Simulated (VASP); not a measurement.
# CdTe: relaxation of the cell

CdTe, F-43m (no. 216), 2 atoms in the cell. PBE; PAW potentials Te, Cd (PBE set).

## Input

INCAR.step1:
```
SYSTEM = CdTe
ALGO = Normal
EDIFF = 1E-8
EDIFFG = -0.005
ENCUT = 500
GGA = PE
IBRION = 2
ISIF = 3
ISMEAR = 0
KPAR = 4
LASPH = .TRUE.
LCHARG = .FALSE.
LREAL = .FALSE.
LWAVE = .FALSE.
NELM = 120
NSW = 60
PREC = Accurate
SIGMA = 0.02
```

INCAR.step2, as INCAR.step1 but for:
```
- EDIFFG = -0.005
- IBRION = 2
+ EDIFFG = -0.001
+ IBRION = 1
```

KPOINTS:
```
k-points
0
Gamma
  8 8 8
```

POSCAR.step1:
```
CdTe
1.0
    0.0000000000      3.2050000000      3.2050000000
    3.2050000000      0.0000000000      3.2050000000
    3.2050000000      3.2050000000      0.0000000000
Te Cd
1 1
Direct
    0.7500000000      0.7500000000      0.7500000000
    0.0000000000      0.0000000000      0.0000000000
```

Commands (each step's output is kept before the next begins):
```
cat potpaw_PBE.64/Te/POTCAR potpaw_PBE.64/Cd/POTCAR > POTCAR
cp INCAR.step1 INCAR
cp POSCAR.step1 POSCAR
mpirun -np 4 vasp_std > vasp.out
cp CONTCAR POSCAR
cp INCAR.step2 INCAR
mpirun -np 4 vasp_std > vasp.out
```

## Result

- Volume (A^3): 72.685
- Pressure left (GPa): 0.00
- Ionic steps: 6
- SCF steps in all: 76

Ionic steps (each pass sets up its plane waves anew for its first cell):

| Pass | Step | Energy (eV) | Volume (A^3/atom) | Pressure (GPa) | SCF steps |
|---|---|---|---|---|---|
| 1 | 1 | -4.72670 | 32.9218 | 4.39 | 19 |
| 1 | 2 | -4.80397 | 37.4111 | -1.01 | 12 |
| 1 | 3 | -4.81120 | 36.2820 | 0.02 | 12 |
| 2 | 4 | -4.81209 | 36.2820 | 0.06 | 17 |
| 2 | 5 | -4.81211 | 36.3521 | -0.01 | 9 |
| 2 | 6 | -4.81211 | 36.3423 | 0.00 | 7 |

The volume after each pass is 36.2820, 36.3423 A^3/atom.

VASP 6.6.1 took 33 s on 4 cores (AMD EPYC 9R45 (Zen 5)), a shared host.
